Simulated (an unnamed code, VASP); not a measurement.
# EuS: VASP beside the unnamed code, part 2 of 2

Wanted: the spread between two codes on one cell, functional and k mesh. The cell is taken from a series of VASP runs on this material, whose earlier steps may have relaxed, scaled or displaced it; both programs get it as it stands.

VASP 6.6.1 and the unnamed code.

So far: The starting structure; VASP: relaxation of cell and atoms, PBEsol with D3(BJ).

### Step 3. The unnamed code: relaxation of cell and atoms, PBEsol with D3(BJ)

Level of this step: the unnamed code beside VASP: Kohn-Sham DFT, plane waves, PBEsol with D3(BJ) (unnamed code).

The unnamed code runs on its default PAW (the set named soft_2) files.

The same cell, functional, mesh and smearing now go to the unnamed code, which takes its cutoff from its data sets.

input.yaml

```yaml
crystal:
  lattice:
    - [0.0, 2.8163041052, 2.8163041052]
    - [2.8163041052, 0.0, 2.8163041052]
    - [2.8163041052, 2.8163041052, 0.0]
  atoms:
    - { symbol: Eu, position: [0.0, 0.0, 0.0], spin: 7.0 }
    - { symbol: S, position: [0.5, 0.5, 0.5] }
hamiltonian:
  xc: pbesol
  pseudopotentials: { kind: paw }
  dispersion: d3bj
magnetization:
  spin_polarized: true
kpoints:
  mp_grid: { grid: [10, 10, 10] }
scf:
  occupations: { method: gaussian, width: 0.05 }
relax:
  f_tol: 0.01
  max_steps: 60
  cell: { stress_tol: 0.05 }
output:
  forces: true
  stress: true
  write_density: true
  write_potential: true
  elf: true
  volumetric_format: npy
```

The run is started by

```console
> dft run input.yaml --threads 4 --pin off --max-ram 9216MiB --backend cpu --events-out ev --progress --plain --runs-dir out
```

Numbers of over 12 decimals in the logs are rounded to 6 here.

What it wrote:

```text
Engine: dft, aarch64-unknown-linux-gnu
Pseudopotentials: kind: paw
Pseudopotential: Eu, paw, valence charge 17, recommended cutoff 420 eV (normal), Eu.paw
Pseudopotential: S, paw, valence charge 6, recommended cutoff 420 eV (normal), S.paw
Functional definition: PBEsol
  exchange = pbesol_x
  correlation = pbesol_c
Crystal: 2 atoms, lattice volume = 44.675 Å³
Basis set: ecut = 420 eV, 893 PW (Γ), exchange–correlation on 54×54×54 points (8 copies of the dense FFT grid, shifted against one another)
Bands: 19, of which v1, the nominal top of the filled ones, is band 12 counted from 1 (11 counted from 0)
Symmetry: 48 space group operations
Space group: Fm-3m (ITA 225), of the structure as read, at distance tolerance 3.5e-5 Å
Magnetic group: BNS 225.116 (UNI 1618), of the structure as read, at distance tolerance 3.5e-5 Å
k-points: 47 of 1000
Non-local potential: Eu, projectors of the file, l = 0: 3, l = 1: 2, l = 2: 2, l = 3: 3
Non-local potential: S, projectors of the file, l = 0: 2, l = 1: 2, l = 2: 2
PAW form: soft (Blöchl's): semilocal exchange-correlation on the pseudo side does not see the compensation charge
PAW frozen core: Eu, regenerated for the run's functional, and the local potential with it (the file was generated under x = pbe(κ = 0.804, μ = 0.219515), c = pbe(β = 0.066725))
PAW frozen core: S, regenerated for the run's functional, and the local potential with it (the file was generated under x = pbe(κ = 0.804, μ = 0.219515), c = pbe(β = 0.066725))
PAW one-centre angular grid: Eu, 590 points (default); XC on 64 Gauss nodes
PAW one-centre angular grid: S, 110 points (default); XC on 64 Gauss nodes
Initial density: superposition of atomic densities (chi_scale 0.1, normalization cell)
Starting moments: Σ|m| = 7 μB on 1 of 2 sites
Initial wavefunctions: pseudopotential atomic-orbital guess
Functional: x = pbesol(κ = 0.804, μ = 0.123457), c = pbesol(β = 0.046)
iter 1 solved again at ethr=2.32e-3 eV; its pass at ethr=3.10e-3 eV (dr2=5.33e-1 eV) is discarded
SCF iter   1: F=—  HF=-9554.068959 eV  |F-HF|=—  |Δ(HF+E_count)|=         —  Δρ=3.12e-2 (↑3.12e-2 ↓2.40e-2)  dr2=5.30e-1  dr2_m=2.36e-1  M=6.777 μB ∫|m|=6.866 μB  β_m=0.30  ethr=2.32e-3  ⟨swp⟩=1.0  Hψ=11287  notcnv=0
Mixer restart at iter 1: flushing history
preconditioner: auto → Kerker (q_TF=auto, 2.442 Å⁻¹)  [metal: Δε(μ)=0.008 eV  Ē_g=12.134 eV  σ=0.050 eV  W_gap=0.09  n_scr=14 (ndim 8)  ℏωp=25.5 eV  f_vac=0.000  D(μ)=2.87/eV (n_scr^D=26)]
spin=Collinear: Kerker preconditioning applied to the charge; magnetization (m = ρ↑ − ρ↓) channel mixes plain (no charge-response kernel on spin).
SCF iter   2: F=—  HF=-9554.201466 eV  |F-HF|=—  |Δ(HF+E_count)|=   1.33e-1  Δρ=2.21e-2 (↑2.21e-2 ↓1.73e-2)  dr2=2.92e-1  dr2_m=1.16e-1  M=6.788 μB ∫|m|=6.883 μB  β_m=0.59  ethr=2.31e-3  ⟨swp⟩=2.6  Hψ=2829  notcnv=0
SCF iter   3: F=—  HF=-9554.488608 eV  |F-HF|=—  |Δ(HF+E_count)|=   2.87e-1  Δρ=1.27e-2 (↑1.27e-2 ↓3.48e-3)  dr2=7.70e-2  dr2_m=1.77e-2  M=6.803 μB ∫|m|=6.931 μB  β_m=0.67  ethr=1.27e-3  ⟨swp⟩=3.0  Hψ=3800  notcnv=0
SCF iter   4: F=—  HF=-9554.584409 eV  |F-HF|=—  |Δ(HF+E_count)|=         —  Δρ=5.29e-3 (↑5.29e-3 ↓2.19e-3)  dr2=2.70e-2  dr2_m=1.68e-3  M=6.836 μB ∫|m|=6.965 μB  β_m=0.67  ethr=3.35e-4  ⟨swp⟩=3.0  Hψ=4060  notcnv=0  defer=13
Mixer restart at iter 4: flushing history
SCF iter   5: F=—  HF=-9554.605987 eV  |F-HF|=—  |Δ(HF+E_count)|=   2.16e-2  Δρ=3.78e-3 (↑3.78e-3 ↓1.48e-3)  dr2=1.52e-2  dr2_m=8.23e-4  M=6.851 μB ∫|m|=6.980 μB  β_m=0.64  ethr=1.17e-4  ⟨swp⟩=3.1  Hψ=3728  notcnv=0  defer=24
SCF iter   6: F=—  HF=-9554.618385 eV  |F-HF|=—  |Δ(HF+E_count)|=   1.24e-2  Δρ=1.01e-3 (↑1.01e-3 ↓6.69e-4)  dr2=9.82e-4  dr2_m=7.10e-5  M=6.878 μB ∫|m|=7.006 μB  β_m=0.70  ethr=6.60e-5  ⟨swp⟩=3.0  Hψ=4003  notcnv=0  defer=28
SCF iter   7: F=—  HF=-9554.618175 eV  |F-HF|=—  |Δ(HF+E_count)|=   2.10e-4  Δρ=4.68e-4 (↑4.68e-4 ↓4.32e-4)  dr2=4.65e-4  dr2_m=1.78e-5  M=6.889 μB ∫|m|=7.017 μB  β_m=0.75  ethr=4.27e-6  ⟨swp⟩=2.3  Hψ=3127  notcnv=0  defer=31
SCF iter   8: F=—  HF=-9554.618442 eV  |F-HF|=—  |Δ(HF+E_count)|=   2.68e-4  Δρ=1.99e-4 (↑1.73e-4 ↓1.99e-4)  dr2=6.84e-5  dr2_m=1.75e-6  M=6.890 μB ∫|m|=7.020 μB  β_m=0.88  ethr=2.02e-6  ⟨swp⟩=2.4  Hψ=2991  notcnv=0  defer=31
SCF iter   9: F=—  HF=-9554.620689 eV  |F-HF|=—  |Δ(HF+E_count)|=   2.25e-3  Δρ=6.21e-5 (↑6.21e-5 ↓5.36e-5)  dr2=5.86e-6  dr2_m=1.96e-7  M=6.891 μB ∫|m|=7.022 μB  β_m=0.94  ethr=2.98e-7  ⟨swp⟩=2.5  Hψ=2622  notcnv=0  defer=31
SCF iter  10: F=—  HF=-9554.620691 eV  |F-HF|=—  |Δ(HF+E_count)|=   2.18e-6  Δρ=3.50e-5 (↑3.50e-5 ↓9.65e-6)  dr2=4.49e-7  dr2_m=1.24e-7  M=6.891 μB ∫|m|=7.022 μB  β_m=0.97  ethr=2.55e-8  ⟨swp⟩=2.7  Hψ=2848  notcnv=0  defer=31
SCF iter  11: F=—  HF=-9554.620692 eV  |F-HF|=—  |Δ(HF+E_count)|=   8.00e-7  Δρ=6.68e-6 (↑6.68e-6 ↓1.68e-6)  dr2=1.85e-8  dr2_m=4.59e-9  M=6.891 μB ∫|m|=7.022 μB  β_m=0.98  ethr=1.95e-9  ⟨swp⟩=2.0  Hψ=2860  notcnv=0  defer=31
SCF iter  12: F=-9554.620692 eV  HF=-9554.620692 eV  |F-HF|=3.76e-9  |Δ(HF+E_count)|=   1.76e-8  Δρ=2.89e-6 (↑2.89e-6 ↓5.64e-7)  dr2=3.52e-9  dr2_m=9.25e-10  M=6.891 μB ∫|m|=7.022 μB  ethr=8.06e-11  ⟨swp⟩=6.4  Hψ=9894  notcnv=0
SCF 1 converged in 12 iterations: F = -9554.620692 eV  dr2 = 3.52e-9
  greatest PAW one-centre occupation: 1.000 electrons in one spin orbital (limit 2), on the Eu atom at site 0 (counted from 0), in its partial waves of l = 0
relax step   1: F+E_penalty+E_count = -9554.62069167 eV  Δ(F+E_penalty+E_count) = +0.000e0 eV  max|allowed force component| = 2.284e-30 eV/Å  Δτ_max = 0.0000 Å  P = +0.303 GPa  Ω = 44.675 Å³  (12 SCF iters, dr2 threshold 1.00e-7 eV, accepted)
[...]
relax step   2: F+E_penalty+E_count = -9554.62068565 eV  Δ(F+E_penalty+E_count) = +6.015e-6 eV  max|allowed force component| = 1.159e-30 eV/Å  Δτ_max = 0.0000 Å  P = -0.195 GPa  Ω = 45.029 Å³  energy of the carried Pulay correction = -1.213e-4 eV  (8 SCF iters, dr2 threshold 2.00e-7 eV, accepted)
[...]
relax step   3: F+E_penalty+E_count = -9554.62081849 eV  Δ(F+E_penalty+E_count) = -1.328e-4 eV  max|allowed force component| = 5.128e-30 eV/Å  Δτ_max = 0.0000 Å  P = -0.001 GPa  Ω = 44.890 Å³  energy of the carried Pulay correction = -7.378e-5 eV  (7 SCF iters, dr2 threshold 9.48e-8 eV, accepted)
[...]
relax step   4: F+E_penalty+E_count = -9554.62088528 eV  Δ(F+E_penalty+E_count) = -6.679e-5 eV  max|allowed force component| = 2.038e-29 eV/Å  Δτ_max = 0.0000 Å  P = -0.001 GPa  Ω = 44.890 Å³  stress off target by 1.14e-3 GPa  SCF on the basis re-selected at this cell (its energy is not comparable with the rows above)  (8 SCF iters)
basis re-selected at this cell: Δ(F+E_penalty+E_count) = -6.679e-5 eV, ΔP = -0.001 GPa vs the last step (what re-selecting the basis moved, of the pressure what is left beyond the Pulay correction that the steps carried, after the strain that the cell walked since its last selection, with what the two solves' SCF thresholds leave and, on support functions, any second-order correction that the steps lacked; it is no m [...]
SCF converged after 8 iterations
Magnetization: 6.8981 μB (14.9490 up, 8.0510 down)
Absolute magnetization: 7.0290 μB (∫|ρ↑−ρ↓|, with the PAW one-centre terms)
Spin contamination: 0.0175 ħ² per cell (⟨S²⟩ above its minimum at these occupations)
Per-site moments (μB) at R_I (Å): [(6.620990, 1.163582), (-0.057130, 1.163582)]
Free energy (F): -9554.620885 eV
Harris-Foulkes:  -9554.620885 eV  (|F-HF|=1.82e-12)
Internal energy: -9554.619091 eV  (E = F + TS)
E sigma→0 (E₀):  -9554.619988 eV
Entropy (-TS):   -0.001794 eV (-0.897 meV/atom)
Fermi energy:    12.212220 eV
--- Per-component energies (eV) ---
  E_band       = 36.045541
  E_kinetic    = 468.356495
  E_local      = -1967.278179  (includes V_loc(G=0)·N_el)
  E_nonlocal   = 493.633106
  E_hartree    = 779.648956
  E_xc         = -277.287967
  E_vxc        = -296.560100  (∫ρ·V_xc dr)
  E_paw        = -6866.193494  (= ΣΔE_a)
  E_vpaw       = -221.403682  (= ΣTr[D̂ρ^β])
  E_aug_tail   = 0.000001  (compensation charges beyond the density's cutoff)
  E_ewald      = -2185.347296
  E_disp       = -0.799493  (pairwise vdW)
  E_core_change = 0.648780  (= ΣΔE_core)
  E_smearing   = -0.001794  (= −TS)
  E_closure    = 0.000000  (closes the sum)
  Σ components = -9554.620885   (vs F -9554.620885, Δ=0.00e0)
--- Forces (eV/Å), atoms counted from 1 ---
  atom   1  Eu    -0.00000000     0.00000000    -0.00000000
  atom   2  S      0.00000000    -0.00000000    -0.00000000
  max |Σ_I F_I| component: 3.50e-29 eV/Å
--- Stress (GPa, compression-positive) ---
       -0.001138      -0.000000      -0.000000
       -0.000000      -0.001138      -0.000000
       -0.000000      -0.000000      -0.001138
  P = ⅓ Tr σ = -0.0011 GPa (-0.011 kbar)
--- Band table (eV; the first three rows and the last of 94) ---
  k-point 0 ↑: bands = [... 8 lower, 11.7371, 11.9592, 11.9592, 11.9592, 12.4582, 12.4582, 12.4582, 13.1661, ... 3 higher]
  k-point 1 ↑: bands = [... 8 lower, 11.7224, 11.9260, 11.9260, 11.9598, 12.2152, 12.2686, 12.2686, 13.3843, ... 3 higher]
  k-point 2 ↑: bands = [... 8 lower, 11.6922, 11.8644, 11.8644, 11.9613, 12.0277, 12.0592, 12.0592, 13.6830, ... 3 higher]
  k-point 46 ↓: bands = [... 8 lower, 13.6006, 15.1902, 16.3526, 16.3693, 16.3872, 16.4486, 16.5739, 16.8595, ... 3 higher]
--- Relaxed structure (3 steps of the walk, 3 accepted, 1 SCFs on fresh bases) ---
  F+E_penalty+E_count = -9554.62088528 eV   max|allowed force component| = 2.038e-29 eV/Å   (the final SCF, on the basis selected at the relaxed cell)
  cell:  # Å, volume = 44.8899 Å³
    - [0, 2.820804, 2.820804]
    - [2.820804, 0, 2.820804]
    - [2.820804, 2.820804, 0]
  atoms:
    - { symbol: Eu, position: [0, 0, 0] }
    - { symbol: S, position: [0.500000, 0.500000, 0.500000] }
```

Run time: 7.2 s. Hardware: 4 threads of Arm Neoverse V1, shared host; peak memory 0.4 GiB; 25 s of CPU time.

### Step 4. Side by side

Known differences besides the potentials themselves: both relaxations stop at a tolerance, which leaves soft axes loose, and VASP keeps its plane-wave basis; the cutoff is 420 eV in the unnamed code and 450 eV in VASP; the unnamed code makes its cores anew for this functional, VASP keeps those of its PBE data sets; the unnamed code adds a Pulay correction to the stress that steers its cell, VASP none; site moments are counted in spheres of each program's own size. Total energies have different zeros and are not compared.

The two programs side by side:

| quantity | unnamed code | VASP | difference |
| --- | --- | --- | --- |
| volume (Å³) | 44.89 | 44.41 | +1.08 % |
| edge a after relaxation, in the typed setting (Å) | 3.989 | 3.975 | +0.36 % |
| total moment (μB) | 6.90 | 6.87 | +0.03 |
| moment on Eu1 (μB) | 6.62 | 6.51 | +0.11 |
| moment on S2 (μB) | -0.06 | -0.08 | +0.02 |

VASP's last cycles still show a density residual of 2e-03, so its state may not be settled. The walks stopped with 0.00 GPa left in the unnamed code and -0.01 GPa in VASP; each walk ends within a tolerance, so the volume difference is uncertain by about these residues over the bulk modulus, most in soft cells.

### Step 5. Summary of results

| Item | Value |
| --- | --- |
| difference in volume (relaxation of cell and atoms, PBEsol with D3(BJ)) | 1.1 % |

What this shows: The difference in volume is 1.1 % (relaxation of cell and atoms, PBEsol with D3(BJ)), within the 1.2 % picked in this series as the mark of a large difference, as far as the stopping tolerances let one tell. How closely two codes agree says nothing of how well the functional describes the real material.

[Lines on the potential files, build, host, timing and source positions are cut from VASP's logs without a mark.]

[Logs are printed without paths, hosts, clocks, repeated set-up lines and the standing remarks that a program may print on its own settings, such as how far it seeks lower states.]

[Hosts, paths, dates, database ids (printed as entryN), source tags and the programs' standing remarks are cut or masked in the printed files.]
